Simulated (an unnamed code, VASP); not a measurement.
# InSe in two plane-wave programs, part 2 of 2

Wanted: the spread between two codes on one cell, functional and k mesh. The cell is taken from a series of VASP runs on this material, whose earlier steps may have relaxed, scaled or displaced it; both programs get it as it stands. Other levels of theory on this material are compared in a session of their own.

VASP 6.6.1 and the unnamed code.

So far: The starting structure; the unnamed code: band structure, r2SCAN; VASP: band structure, r2SCAN.

## 3. VASP: band structure, r2SCAN (continued)

Level of this step: r2SCAN; plane waves and PAW (In_d, Se) (VASP).

Numbers of over 12 decimals in the logs are rounded to 6 here.

From OUTCAR (step 3):

```text
ion  position               nearest neighbor table
   1  0.889  0.889  0.889-   3 2.63   3 2.63   3 2.63   2 2.76
   2  0.999  0.999  0.999-   4 2.63   4 2.63   4 2.63   1 2.76
   3  0.171  0.171  0.171-   1 2.63   1 2.63   1 2.63
   4  0.383  0.383  0.383-   2 2.63   2 2.63   2 2.63

  LATTYP: Found a trigonal (rhomboedric) cell.
 ALAT       =     8.6313543421
 COS(alpha) =     0.8926178500

 Subroutine GETGRP returns: Found  6 space group operations
 (whereof  6 operations were pure point group operations)

The static configuration has the point symmetry C_3v.

 Found     32 irreducible k-points:

   k-points           NKPTS =     32   k-points in BZ     NKDIM =     32   number of bands    NBANDS=     33

   dimension x,y,z NGX =    54 NGY =   54 NGZ =   54
   dimension x,y,z NGXF=   108 NGYF=  108 NGZF=  108

   ENCUT  =  350.0 eV  25.72 Ry    5.07 a.u.  13.17 13.17 13.17*2*pi/ulx,y,z

   NELECT =      38.0000    total number of electrons

 k-points in reciprocal lattice and weights: Automatic mesh
   0.00000000  0.00000000  0.00000000       0.005
   0.16666667  0.00000000 -0.00000000       0.028
   0.33333333  0.00000000  0.00000000       0.028
   0.50000000  0.00000000  0.00000000       0.014
   0.16666667  0.16666667 -0.00000000       0.028
   0.33333333  0.16666667  0.00000000       0.056
   0.50000000  0.16666667  0.00000000       0.056
  -0.33333333  0.16666667  0.00000000       0.056
  -0.16666667  0.16666667  0.00000000       0.028
[...]
-0.33333333  0.50000000  0.33333333       0.028
   0.50000000  0.50000000  0.50000000       0.005

 average (electrostatic) potential at core
       1-102.6984       2-102.6987       3 -58.3747       4 -58.3721

 E-fermi :   4.2701

 k-point     1 :       0.0000    0.0000    0.0000
  band No.  band energies     occupation
    ...
     15       2.4914      2.00000
     16       2.6137      2.00000
     17       2.6137      2.00000
     18       2.7108      2.00000
     19       2.7108      2.00000
     20       6.1044      0.00000
     21       6.6060      0.00000
     22       8.6759      0.00000
     23       8.6759      0.00000
     24       9.8275      0.00000
    ...

 k-point     2 :       0.1667    0.0000   -0.0000
  band No.  band energies     occupation
    ...
     15       1.2008      2.00000
     16       2.1190      2.00000
     17       2.2827      2.00000
     18       2.4239      2.00000
     19       2.9436      2.00000
     20       6.5609      0.00000
     21       7.1000      0.00000
     22       8.1518      0.00000
     23       8.9148      0.00000
     24       9.0361      0.00000
    ...

 k-point     3 :       0.3333    0.0000    0.0000
  band No.  band energies     occupation
    ...
     15       0.0202      2.00000
     16       1.7651      2.00000
     17       1.8720      2.00000
     18       1.8940      2.00000
     19       2.7571      2.00000
     20       5.8124      0.00000
     21       6.4707      0.00000
     22       8.2249      0.00000
     23       8.6880      0.00000
     24       9.0982      0.00000
    ...

  Total        1.0822011      1.0822011      1.2739081      0.0000000      0.0000000      0.0000000
  in kB       15.0459166     15.0459166     17.7112315      0.0000000      0.0000000      0.0000000
  external PRESSURE =      15.9343549 kB  Pullay stress =       0.0000000 kB

  energy-cutoff  :      350.00
  volume of cell :      115.24
      direct lattice vectors                 reciprocal lattice vectors
     2.000000000  1.154700538  8.316666667     0.250000000  0.144337567  0.040080160
    -2.000000000  1.154700538  8.316666667    -0.250000000  0.144337567  0.040080160
     0.000000000 -2.309401077  8.316666667     0.000000000 -0.288675135  0.040080160

 POSITION                                       TOTAL-FORCE (eV/Angst)
 -----------------------------------------------------------------------------------
      0.00000      0.00000     22.17137         0.000000      0.000000     -0.039917
      0.00000      0.00000     24.92910         0.000000      0.000000      0.041967
      0.00000      0.00000      4.27634         0.000000      0.000000     -0.073618
      0.00000      0.00000      9.55858         0.000000     -0.000000      0.071569
 -----------------------------------------------------------------------------------
    total drift:                               -0.000000      0.000000      0.002832

  FREE ENERGIE OF THE ION-ELECTRON SYSTEM (eV)
  ---------------------------------------------------
  free  energy   TOTEN  =       -76.4326619264 eV

  energy  without entropy=      -76.4326619264  energy(sigma->0) =      -76.43266193

 total charge
# of ion       s       p       d       tot
------------------------------------------
    1        0.850   0.717   9.886  11.453
    2        0.850   0.716   9.886  11.452
    3        1.467   2.397   0.024   3.888
    4        1.468   2.396   0.024   3.888
--------------------------------------------------
tot          4.635   6.227  19.819  30.681

[... 3 further parts left out ...]
```

The run ends at a pressure of 1.59 GPa, with forces up to 0.074 eV/Å.

## 4. Comparison

Known differences besides the potentials themselves: VASP keeps PBE cores, the unnamed code makes them for the functional; the data sets hold 58 valence electrons in the unnamed code (default PAW (the set named soft_2) files) and 38 in VASP; the cutoff is 500 eV in the unnamed code and 350 eV in VASP. Total energies have different zeros and are not compared.

The two programs side by side:

| quantity | unnamed code | VASP | difference |
| --- | --- | --- | --- |
| pressure (GPa) | 1.79 | 1.59 | +0.20 |
| gap over the path points (eV) | 0.856 | 0.846 | +0.010 |

Forces (eV/Å; atoms numbered as in POSCAR):

| atom | unnamed code x, y, z | VASP x, y, z |
| --- | --- | --- |
| In1 | 0.000, 0.000, -0.048 | 0.000, 0.000, -0.040 |
| In2 | 0.000, 0.000, 0.049 | 0.000, 0.000, 0.042 |
| Se3 | 0.000, 0.000, -0.058 | 0.000, 0.000, -0.074 |
| Se4 | 0.000, 0.000, 0.057 | 0.000, 0.000, 0.072 |

Levels at points of the path, from each program's valence-band top (eV; 4 filled, then empty):

| k (reciprocal lattice) | unnamed code | VASP |
| --- | --- | --- |
| 0.000 0.000 0.000 | -1.44 -1.44 -1.34 -1.34 2.05 2.56 4.62 | -1.45 -1.45 -1.35 -1.35 2.04 2.54 4.61 |
| 0.167 0.000 0.000 | -1.94 -1.77 -1.63 -1.12 2.50 3.05 4.10 | -1.94 -1.78 -1.64 -1.12 2.50 3.04 4.09 |
| 0.333 0.000 0.000 | -2.29 -2.19 -2.16 -1.31 1.76 2.41 4.17 | -2.30 -2.19 -2.17 -1.31 1.75 2.41 4.16 |
| 0.500 0.000 0.000 | -2.50 -2.50 -2.40 -1.78 1.43 2.32 4.07 | -2.51 -2.50 -2.41 -1.79 1.42 2.31 4.06 |
| 0.500 0.040 -0.040 | -2.86 -2.66 -2.33 -1.73 1.64 2.48 4.11 | -2.87 -2.67 -2.33 -1.73 1.63 2.48 4.10 |
| 0.500 0.100 -0.100 | -3.58 -3.11 -2.25 -1.67 2.18 2.71 3.60 | -3.59 -3.11 -2.25 -1.67 2.18 2.71 3.60 |
| 0.500 0.160 -0.160 | -3.88 -2.81 -2.31 -1.82 1.96 2.83 3.57 | -3.89 -2.81 -2.31 -1.82 1.95 2.83 3.56 |
| 0.785 0.500 0.215 | -3.61 -2.60 -2.56 -1.94 1.91 2.92 3.90 | -3.62 -2.60 -2.56 -1.94 1.91 2.92 3.90 |
| 0.678 0.500 0.322 | -3.10 -2.81 -2.42 -0.93 2.73 2.95 4.37 | -3.11 -2.82 -2.43 -0.93 2.73 2.95 4.37 |
| 0.571 0.500 0.429 | -2.17 -1.73 -1.44 -0.13 1.72 3.22 3.96 | -2.17 -1.74 -1.45 -0.13 1.71 3.21 3.95 |

The forces differ by 6.9 meV/Å r.m.s., which is 20.4 % of the r.m.s. force of 0.03 eV/Å (both taken over all components). Among the levels compared at these points, filled levels agree within 10 meV and empty ones within 13 meV.

## 5. Results

| Item | Value |
| --- | --- |
| difference in gap over the path points (band structure, r2SCAN) | 0.0096 eV |
| r.m.s. force difference (band structure, r2SCAN) | 6.9 meV/Å |

What this shows: The r.m.s. force difference is 6.9 meV/Å (band structure, r2SCAN), within the 12 meV/Å picked in this series as the mark of a large difference. 12 further runs of this series are not shown here. Such differences can come from data sets, numerical settings and the points named under the comparisons, not from the functional's error against experiment.

What the underlying runs cost (SCF and bands, r2SCAN, InSe, 4 atoms, k-mesh 6×6×6), on shared hosts:

| program | cutoff | hardware | wall time |
| --- | --- | --- | --- |
| VASP | 350 eV | 8 MPI ranks of AMD EPYC 7R43 (Zen 3) | not given |
| unnamed code | 500 eV | 2 threads of Arm Neoverse N1 | 41 s |

[Lines on the potential files, build, host, timing and source positions are cut from VASP's logs without a mark.]

[Logs are printed without paths, hosts, clocks, repeated set-up lines and the standing remarks that a program may print on its own settings, such as how far it seeks lower states.]

[Hosts, paths, dates, database ids (printed as entryN), source tags and the programs' standing remarks are cut or masked in the printed files.]
